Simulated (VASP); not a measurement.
# TaCuN2 (R-3m) in VASP: a series of runs

TaCuN2 is run at these levels: PBEsol; tasks: single point.

Program: VASP 6.6.1. These are calculated values, not measurements. Logs are shortened: lines on timing, memory, paths and dates and some standing lists are left out, and cuts for length are marked.

## 1. The cell of the first run

It takes space group R-3m (No. 166, trigonal). Conventional cell: a = 2.962 Å, b = 2.962 Å, c = 16.951 Å, α = 90.00°, β = 90.00°, γ = 120.00°. Ta (site symmetry -3m) has 6 N at 2.02 Å within 2.7 Å. Within 2.3 Å of Cu (site symmetry -3m) lie 2 N at 1.75 Å. Within 2.3 Å of N (site symmetry 3m) lie 1 Cu at 1.75 Å and 3 Ta at 2.02 Å.

## 2. Single point, PBEsol (10.73 Å³/atom)

Contents of INCAR:

```
PREC = Accurate
ENCUT = 520
EDIFF = 1E-6
ISMEAR = 0
SIGMA = 0.02
LREAL = False
LASPH = True
NELM = 60
ALGO = Fast
ISIF = 2
LWAVE = False
LCHARG = False
GGA = PS
NBANDS = 24
```

Contents of KPOINTS:

```
regular mesh
0
Gamma
  12 12 12
```

Contents of POSCAR:

```
TaCuN2
1.0
    1.4809643855      0.8550351866      5.6501989030
   -1.4809643855      0.8550351866      5.6501989030
    0.0000000000     -1.7100703732      5.6501989030
Ta Cu N
1 1 2
Direct
    0.5000000000      0.5000000000      0.5000000000
    0.0000000000      0.0000000000      0.0000000000
    0.1033111593      0.1033111593      0.1033111593
    0.8966888407      0.8966888407      0.8966888407
```

Potentials or basis: VASP PAW PBE potentials, release 64 (Ta_pv, Cu, N).

The run is started by

```console
> cat potpaw_PBE.64/Ta_pv/POTCAR potpaw_PBE.64/Cu/POTCAR potpaw_PBE.64/N/POTCAR > POTCAR
> mpirun -np 1 vasp_std > vasp.out
```

OUTCAR:

```text
PREC = Accurate
   ENCUT = 520
   EDIFF = 1E-6
   ISMEAR = 0
   LREAL = False
   LASPH = True
   NELM = 60
   ISIF = 2
   GGA = PS

 ion  position               nearest neighbor table
   1  0.500  0.500  0.500-   3 2.02   4 2.02   3 2.02   3 2.02   4 2.02   4 2.02
   2  0.000  0.000  0.000-   3 1.75   4 1.75
   3  0.103  0.103  0.103-   2 1.75   1 2.02   1 2.02   1 2.02
   4  0.897  0.897  0.897-   2 1.75   1 2.02   1 2.02   1 2.02

  LATTYP: Found a trigonal (rhomboedric) cell.
 ALAT       =     5.9033116405
 COS(alpha) =     0.8741283852

  Lattice vectors:

 A1 = (   1.4809643855,   0.8550351866,   5.6501989030)
 A2 = (  -1.4809643855,   0.8550351866,   5.6501989030)
 A3 = (   0.0000000000,  -1.7100703732,   5.6501989030)

Analysis of symmetry for initial positions (statically):
=====================================================================
 Subroutine PRICEL returns:
 Original cell was already a primitive cell.

 Routine SETGRP: Setting up the symmetry group for a
 trigonal (rhombohedral) supercell.

 Subroutine GETGRP returns: Found 12 space group operations
 (whereof 12 operations were pure point group operations)
 out of a pool of 12 trial point group operations.

The static configuration has the point symmetry D_3d.

Analysis of symmetry for dynamics (positions and initial velocities):
=====================================================================
 Subroutine PRICEL returns:
 Original cell was already a primitive cell.

 Routine SETGRP: Setting up the symmetry group for a
 trigonal (rhombohedral) supercell.

 Subroutine GETGRP returns: Found 12 space group operations
 (whereof 12 operations were pure point group operations)
 out of a pool of 12 trial point group operations.

The dynamic configuration has the point symmetry D_3d.

 Subroutine INISYM returns: Found 12 space group operations
 (whereof 12 operations are pure point group operations),
 and found     1 'primitive' translations

----------------------------------------------------------------------------------------

                                     Primitive cell

  volume of cell :      42.9283

  direct lattice vectors                    reciprocal lattice vectors
     1.480964386  0.855035187  5.650198903     0.337617842  0.194923752  0.058994973
    -1.480964386  0.855035187  5.650198903    -0.337617842  0.194923752  0.058994973
     0.000000000 -1.710070373  5.650198903     0.000000000 -0.389847504  0.058994973

  length of vectors
     5.903311641  5.903311641  5.903311640     0.394286042  0.394286042  0.394286042

  position of ions in fractional coordinates (direct lattice)
     0.500000000  0.500000000  0.500000000
     0.000000000  0.000000000  0.000000000
     0.103311159  0.103311159  0.103311159
     0.896688841  0.896688841  0.896688841

  ion indices of the primitive-cell ions
   primitive index   ion index
                 1           1
                 2           2
                 3           3
                 4           4

----------------------------------------------------------------------------------------

 KPOINTS: regular mesh

Automatic generation of k-mesh.
 Grid dimensions read from file:
 generate k-points for:   12   12   12

 Generating k-lattice:

  Cartesian coordinates                     Fractional coordinates (reciprocal lattice)
     0.028134820  0.016243646  0.004916248     0.083333333  0.000000000  0.000000000
    -0.028134820  0.016243646  0.004916248     0.000000000  0.083333333  0.000000000
     0.000000000 -0.032487292  0.004916248     0.000000000  0.000000000  0.083333333

  Length of vectors
     0.032857170  0.032857170  0.032857170

  Shift w.r.t. Gamma in fractional coordinates (k-lattice)
     0.000000000  0.000000000  0.000000000

 Subroutine IBZKPT returns following result:
 ===========================================

 Found    189 irreducible k-points:

 Following reciprocal coordinates:
            Coordinates               Weight
  0.000000  0.000000  0.000000      1.000000
  0.083333  0.000000 -0.000000      6.000000
  0.166667  0.000000 -0.000000      6.000000
  0.250000  0.000000 -0.000000      6.000000
  0.333333 -0.000000 -0.000000      6.000000
  0.416667  0.000000  0.000000      6.000000
[... 16 lines left out ...]
  0.500000  0.166667  0.000000     12.000000
 -0.416667  0.166667 -0.000000     12.000000
 [... further k-points ...]
   k-points           NKPTS =    189   k-points in BZ     NKDIM =    189   number of bands    NBANDS=     24
   number of dos      NEDOS =    301   number of ions     NIONS =      4
   total plane-waves  NPLWV = 110592
   dimension x,y,z NGX =    48 NGY =   48 NGZ =   48
   dimension x,y,z NGXF=    96 NGYF=   96 NGZF=   96
   ions per type =               1   1   2
   NGX,Y,Z   is equivalent  to a cutoff of  13.52, 13.52, 13.52 a.u.
   NGXF,Y,Z  is equivalent  to a cutoff of  27.04, 27.04, 27.04 a.u.
 SYSTEM =  unknown system
   PREC   = accura    normal or accurate (medium, high low for compatibility)
   ISTART =      0    job   : 0-new  1-cont  2-samecut
   ICHARG =      2    charge: 1-file 2-atom 10-const
   ISPIN  =      1    spin polarized calculation?
   LNONCOLLINEAR =      F non collinear calculations
   LSORBIT =      F    spin-orbit coupling
   LASPH  =      T    aspherical Exc in radial PAW
   ENCUT  =  520.0 eV  38.22 Ry    6.18 a.u.  10.98 10.98 10.98*2*pi/ulx,y,z
   NELM   =     60;   NELMIN=  2; NELMDL= -5     # of ELM steps
   EDIFF  = 0.1E-05   stopping-criterion for ELM
   LREAL  =      F    real-space projection
   EDIFFG = 0.1E-04   stopping-criterion for IOM
   NSW    =      0    number of steps for IOM
   IBRION =     -1    ionic relax: 0-MD 1-quasi-New 2-CG
   NFREE  =      0    steps in history (QN), initial steepest desc. (CG)
   ISIF   =      2    stress and relaxation
   ISYM   =      2    0-nonsym 1-usesym 2-fastsym
   POTIM  = 0.5000    time-step for ionic-motion
   TEBEG  =    0.0;   TEEND  =   0.0 temperature during run
   PSTRESS=    0.0 pullay stress
   NELECT =      32.0000    total number of electrons
   NUPDOWN=      -1.0000    fix difference up-down
   EMIN   =  10.00;   EMAX   =-10.00  energy-range for DOS
   EFERMI =   0.00;   METHOD = LEGACY
   ISMEAR =     0;   SIGMA  =   0.02  broadening in eV -4-tet -1-fermi 0-gaus
   EFERMI_NEDOS =   21; number of points for ismear=-14 and -15
   IALGO  =     68    algorithm
   IMIX   =      4    mixing-type and parameters
     AMIX     =   0.40;   BMIX     =  1.00
     AMIX_MAG =   1.60;   BMIX_MAG =  1.00
  volume/ion in A,a.u.               =      10.73        72.42
  Fermi-wavevector in a.u.,A,eV,Ry     =   1.484375  2.805062 29.978657  2.203369
  Thomas-Fermi vector in A             =   2.597920
   LORBIT       =      0    0 simple, 1 ext, 2 COOP (PROOUT), +10 PAW based schemes
   GGA     = PS    functional components
   LHFCALC =     F    Hartree Fock is set to
   AEXX    =    0.0000 exact exchange contribution
   IVDW    =     0    specifies the selected vdW correction
   LEPSILON=     F    determine dielectric tensor
   LRPA    =     F    only Hartree local field effects (RPA)
 non-spin polarized calculation
 RMM-DIIS sequential band-by-band and
 Gauss-broadening in eV      SIGMA  =   0.02
  energy-cutoff  :      520.00
  volume of cell :       42.93
 maximum number of plane-waves:      1188
 NGX is ok and might be reduce to    48
   NGX = 21   NGY = 21   NGZ = 21

 number of electron      32.0000001 magnetization

 Free energy of the ion-electron system (eV)
  ---------------------------------------------------
  ext. energy  EPLUGINS =         0.00000000
  ---------------------------------------------------
  free energy    TOTEN  =       -35.86429519 eV

  energy without entropy =      -35.86426934  energy(sigma->0) =      -35.86428227

 E-fermi :   6.5168     XC(G=0): -12.5351

 val. band max:        6.5137303449   @ k =   0.5000   0.0000  -0.0000
 cond. band min:       6.5333682958   @ k =   0.5000   0.5000   0.5000
 fundamental gap:      0.0196379508
 Fermi energy:         6.5168295172

 k-point     1 :       0.0000    0.0000    0.0000
  band No.  band energies     occupation
      1     -28.6691      2.00000
      2     -28.1328      2.00000
      3     -28.1328      2.00000
      4     -10.7069      2.00000
      5      -7.4744      2.00000
      6      -2.4012      2.00000
[... 16 lines left out ...]
     23      15.0877      0.00000
     24      16.8867      0.00000

 k-point     2 :       0.0833    0.0000   -0.0000
  band No.  band energies     occupation
      1     -28.6539      2.00000
      2     -28.2151      2.00000
      3     -28.1496      2.00000
      4     -10.5322      2.00000
      5      -7.5697      2.00000
      6      -2.2363      2.00000
[... 16 lines left out ...]
     23      15.9399      0.00000
     24      16.9254      0.00000

 k-point     3 :       0.1667    0.0000   -0.0000
  band No.  band energies     occupation
      1     -28.6126      2.00000
      2     -28.4334      2.00000
      3     -28.1951      2.00000
      4     -10.0568      2.00000
      5      -7.8222      2.00000
      6      -1.7711      2.00000
[... 16 lines left out ...]
     23      16.8949      0.00000
     24      17.3169      0.00000
[... 514 lines left out ...]
 k-point    23 :       0.5000    0.1667    0.0000
  band No.  band energies     occupation
      1     -29.1146      2.00000
      2     -28.5375      2.00000
      3     -28.4342      2.00000
      4      -8.7103      2.00000
      5      -7.9555      2.00000
      6      -0.6047      2.00000
[... 16 lines left out ...]
     23      16.7095      0.00000
     24      17.4504      0.00000

 k-point    24 :      -0.4167    0.1667   -0.0000
  band No.  band energies     occupation
      1     -29.1601      2.00000
      2     -28.5661      2.00000
      3     -28.4217      2.00000
      4      -8.7796      2.00000
      5      -7.7592      2.00000
      6      -0.8449      2.00000
[... 16 lines left out ...]
     23      16.7612      0.00000
     24      17.5542      0.00000

 [... further k-points ...]

------------------------ aborting loop because EDIFF is reached ----------------------------------------

  FORCE on cell =-STRESS in cart. coord.  units (eV):
  Direction    XX          YY          ZZ          XY          YZ          ZX
  --------------------------------------------------------------------------------------
  -------------------------------------------------------------------------------------
  Total        9.7042873      9.7042873      9.8633690      0.0000000      0.0000000      0.0000000
  in kB      362.1851487    362.1851486    368.1224264      0.0000000      0.0000000      0.0000000
  external PRESSURE =     364.1642412 kB  Pullay stress =       0.0000000 kB

 VOLUME and BASIS-vectors are now :
 -----------------------------------------------------------------------------
  energy-cutoff  :      520.00
  volume of cell :       42.93
      direct lattice vectors                 reciprocal lattice vectors
     1.480964386  0.855035187  5.650198903     0.337617842  0.194923752  0.058994973
    -1.480964386  0.855035187  5.650198903    -0.337617842  0.194923752  0.058994973
     0.000000000 -1.710070373  5.650198903     0.000000000 -0.389847504  0.058994973

 POSITION                                       TOTAL-FORCE (eV/Angst)
 -----------------------------------------------------------------------------------
      0.00000      0.00000      8.47530         0.000000      0.000000     -0.000000
      0.00000      0.00000      0.00000         0.000000     -0.000000     -0.000000
      0.00000      0.00000      1.75119         0.000000      0.000000     -0.056277
      0.00000      0.00000     15.19941         0.000000     -0.000000      0.056277
 -----------------------------------------------------------------------------------
    total drift:                               -0.000000     -0.000000      0.000000

  FREE ENERGIE OF THE ION-ELECTRON SYSTEM (eV)
  ---------------------------------------------------
  free  energy   TOTEN  =       -35.8642951944 eV

  energy  without entropy=      -35.8642693400  energy(sigma->0) =      -35.86428227
```

Run time: 12 min. Hardware: 1 thread of Oxide Virtual Turin-like, shared host; peak memory 0.44 GiB.

What came out:

* Free energy: -35.8643 eV
* Pressure: 36.4 GPa
* Largest force: 0.056 eV/Å
* Band gap on the k mesh: zero (bands 16 and 17 overlap by 0.02 eV)

Forces on the atoms (eV/Å):
```
Ta   0.000  0.000  0.000
Cu   0.000  0.000  0.000
N    0.000  0.000 -0.056
N    0.000  0.000  0.056
```

Stress tensor (GPa, compression positive):
```
36.22  0.00  0.00
 0.00 36.22  0.00
 0.00  0.00 36.81
```

Caveat: the cell stands under pressure; the PAW data sets were made with another functional, which shifts forces and pressure a little; spin-orbit coupling is left out, which moves the levels of the heavy elements.

## 3. Single point, PBEsol (11.10 Å³/atom)

This run uses another cell than the first one, of 11.10 Å³/atom.

Contents of INCAR:

```
  PREC = Accurate
  ENCUT = 520
  EDIFF = 1E-6
  ISMEAR = 0
  SIGMA = 0.02
  LREAL = F
  LASPH = T
  NELM = 60
  ALGO = Normal
  ISIF = 2
  LWAVE = F
  LCHARG = F
  GGA = PS
  NBANDS = 24
```

Contents of KPOINTS:

```
Automatic mesh
0
Gamma
  12 12 12
```

Contents of POSCAR:

```
TaCuN2
1.0
    1.5020893935      0.8672317157      5.6796310783
   -1.5020893935      0.8672317157      5.6796310783
    0.0000000000     -1.7344634314      5.6796310783
Ta Cu N
1 1 2
Direct
    0.5000000000      0.5000000000      0.5000000000
    0.0000000000      0.0000000000      0.0000000000
    0.1039209095      0.1039209095      0.1039209095
    0.8960790905      0.8960790905      0.8960790905
```

Potentials or basis: VASP PAW PBE potentials, release 64 (Ta_pv, Cu, N).

The run is started by

```console
> cat potpaw_PBE.64/Ta_pv/POTCAR potpaw_PBE.64/Cu/POTCAR potpaw_PBE.64/N/POTCAR > POTCAR
> mpirun -np 1 vasp_std > vasp.out
```

Run time: 15 min. Hardware: 1 thread of Oxide Virtual Turin-like, shared host; peak memory 0.44 GiB.

Results (log left out):

```yaml
Free_energy: -36.1488 eV
Pressure: 25.8 GPa
Largest_force: 0.032 eV/Å
Band_gap_on_the_k_mesh: 0.10 eV (least direct gap 0.55 eV)
```

Forces in eV/Å, atoms in the order of the input:
```
Ta   0.000  0.000  0.000
Cu   0.000  0.000  0.000
N    0.000  0.000 -0.032
N    0.000  0.000  0.032
```

Stress tensor (GPa, compression positive):
```
25.58  0.00  0.00
 0.00 25.58  0.00
 0.00  0.00 26.21
```

Levels at points of the mesh, in eV from the valence-band top:
| k point | band 12 | band 13 | band 14 | band 15 | band 16 | band 17 | band 18 | band 19 | band 20 | band 21 |
| --- | --- | --- | --- | --- | --- | --- | --- | --- | --- | --- |
| (0.00, 0.00, 0.00) | -2.37 | -2.16 | -2.16 | -1.16 | -1.16 | 1.34 | 1.37 | 1.37 | 5.16 | 7.86 |
| (0.50, 0.00, 0.00) | -3.03 | -1.77 | -1.19 | -0.59 | -0.45 | 0.10 | 3.50 | 4.12 | 4.25 | 6.96 |
| (0.50, 0.50, 0.00) | -2.50 | -2.09 | -1.91 | -1.77 | -1.12 | 1.12 | 3.23 | 4.13 | 4.15 | 7.44 |
| (0.50, 0.50, 0.50) | -3.18 | -2.36 | -2.36 | 0.00 | 0.00 | 1.29 | 1.29 | 3.20 | 5.09 | 7.26 |

Caveat: the cell stands under pressure; the PAW data sets were made with another functional, which shifts forces and pressure a little; spin-orbit coupling is left out, which moves the levels of the heavy elements.

## 4. Single point, PBEsol (11.46 Å³/atom)

This run uses another cell than the first one, of 11.46 Å³/atom.

Contents of INCAR:

```
SYSTEM = TaCuN2
ALGO = Normal
EDIFF = 1E-6
ENCUT = 520
GGA = PS
ISIF = 2
ISMEAR = 0
LASPH = .TRUE.
LCHARG = .TRUE.
LELF = .TRUE.
LREAL = .FALSE.
LVHAR = .TRUE.
LWAVE = .FALSE.
NBANDS = 24
NELM = 80
PREC = Accurate
SIGMA = 0.02
```

Contents of KPOINTS:

```
k-points
0
G
  12 12 12
  0 0 0
```

Contents of POSCAR:

```
TaCuN2
1.0
    1.5222933884      0.8788964976      5.7121739578
   -1.5222933884      0.8788964976      5.7121739578
    0.0000000000     -1.7577929951      5.7121739578
Ta Cu N
1 1 2
Direct
    0.5000000000      0.5000000000      0.5000000000
    0.0000000000      0.0000000000      0.0000000000
    0.1044988736      0.1044988736      0.1044988736
    0.8955011264      0.8955011264      0.8955011264
```

The run is started by

```console
> cat potpaw_PBE.64/Ta_pv/POTCAR potpaw_PBE.64/Cu/POTCAR potpaw_PBE.64/N/POTCAR > POTCAR
> mpirun -np 1 vasp_std > vasp.out
```

It took 19 min on 1 thread of Oxide Virtual Turin-like, shared host; peak memory 0.44 GiB.

It converged, with:

```yaml
Free_energy: -36.3387 eV
Pressure: 16.2 GPa
Largest_force: 0.026 eV/Å
Band_gap_on_the_k_mesh: 0.21 eV (least direct gap 0.64 eV)
```

Forces on the atoms (eV/Å):
```
Ta   0.000  0.000  0.000
Cu   0.000  0.000  0.000
N    0.000  0.000 -0.026
N    0.000  0.000  0.026
```

Stress tensor (GPa, compression positive):
```
15.97  0.00  0.00
 0.00 15.97  0.00
 0.00  0.00 16.55
```

Levels at points of the mesh, in eV from the valence-band top:
```tsv
k point	band 14	band 15	band 16	band 17	band 18	band 19
(0.00, 0.00, 0.00)	-2.06	-1.12	-1.12	1.32	1.32	1.41
(0.50, 0.00, 0.00)	-1.15	-0.60	-0.43	0.21	3.45	3.88
(0.50, 0.50, 0.00)	-1.82	-1.69	-1.06	1.15	3.25	3.86
(0.50, 0.50, 0.50)	-2.24	0.00	0.00	1.24	1.24	3.11
```

Caveat: the cell stands under pressure; the PAW data sets were made with another functional, which shifts forces and pressure a little; spin-orbit coupling is left out, which moves the levels of the heavy elements. A k mesh can miss the band edges.

## 5. Single point, PBEsol (11.83 Å³/atom)

This run uses another cell than the first one, of 11.83 Å³/atom.

Contents of INCAR:

```
SYSTEM = TaCuN2
PREC     = Accurate       ! precision mode
ENCUT    = 520            ! plane-wave cutoff, eV
EDIFF    = 1E-6           ! SCF threshold, eV
ISMEAR   = 0              ! smearing method
SIGMA    = 0.02           ! smearing width, eV
LREAL    = .False.        ! projectors in reciprocal space
LASPH    = .True.         ! aspherical terms in the spheres
NELM     = 80             ! most SCF steps
ALGO     = Normal         ! electronic algorithm
ISIF     = 2              ! what is computed and relaxed
LWAVE    = .False.        ! write WAVECAR
LCHARG   = .False.        ! write CHGCAR
GGA      = PS             ! functional
NBANDS   = 24             ! bands
```

Contents of KPOINTS:

```
regular mesh
0
Gamma
  12 12 12
  0 0 0
```

Contents of POSCAR:

```
TaCuN2
1.0
    1.5419628318      0.8902526560      5.7450553486
   -1.5419628318      0.8902526560      5.7450553486
    0.0000000000     -1.7805053120      5.7450553486
Ta Cu N
1 1 2
Direct
    0.5000000000      0.5000000000      0.5000000000
    0.0000000000      0.0000000000      0.0000000000
    0.1050334573      0.1050334573      0.1050334573
    0.8949665427      0.8949665427      0.8949665427
```

The run is started by

```console
> cat potpaw_PBE.64/Ta_pv/POTCAR potpaw_PBE.64/Cu/POTCAR potpaw_PBE.64/N/POTCAR > POTCAR
> mpirun -np 1 vasp_std > vasp.out
```

It took 21 min on 1 thread of Oxide Virtual Turin-like, shared host; peak memory 0.45 GiB.

It converged, with:

```yaml
Free_energy: -36.4471 eV
Pressure: 7.8 GPa
Largest_force: 0.008 eV/Å
Band_gap_on_the_k_mesh: 0.30 eV (least direct gap 0.71 eV)
```

Forces in eV/Å, atoms in the order of the input:
```
Ta   0.000  0.000  0.000
Cu   0.000  0.000  0.000
N    0.000  0.000 -0.008
N    0.000  0.000  0.008
```

Stress tensor (GPa, compression positive):
```
7.60 0.00 0.00
0.00 7.60 0.00
0.00 0.00 8.28
```

Levels at points of the mesh, in eV from the valence-band top:
```
           k point  band 12  band 13  band 14  band 15  band 16  band 17  band 18  band 19  band 20  band 21
(0.00, 0.00, 0.00)    -2.15    -1.96    -1.96    -1.09    -1.09     1.26     1.26     1.46     4.62     7.56
(0.50, 0.00, 0.00)    -2.73    -1.62    -1.10    -0.62    -0.42     0.30     3.35     3.66     3.90     6.59
(0.50, 0.50, 0.00)    -2.23    -2.07    -1.74    -1.62    -1.01     1.17     3.26     3.60     3.67     6.93
(0.50, 0.50, 0.50)    -2.92    -2.14    -2.14     0.00     0.00     1.19     1.19     3.01     4.84     6.94
```

Caveat: the cell stands under pressure; the PAW data sets were made with another functional, which shifts forces and pressure a little; spin-orbit coupling is left out, which moves the levels of the heavy elements. A k mesh can miss the band edges.

[end of part 1 of 2]
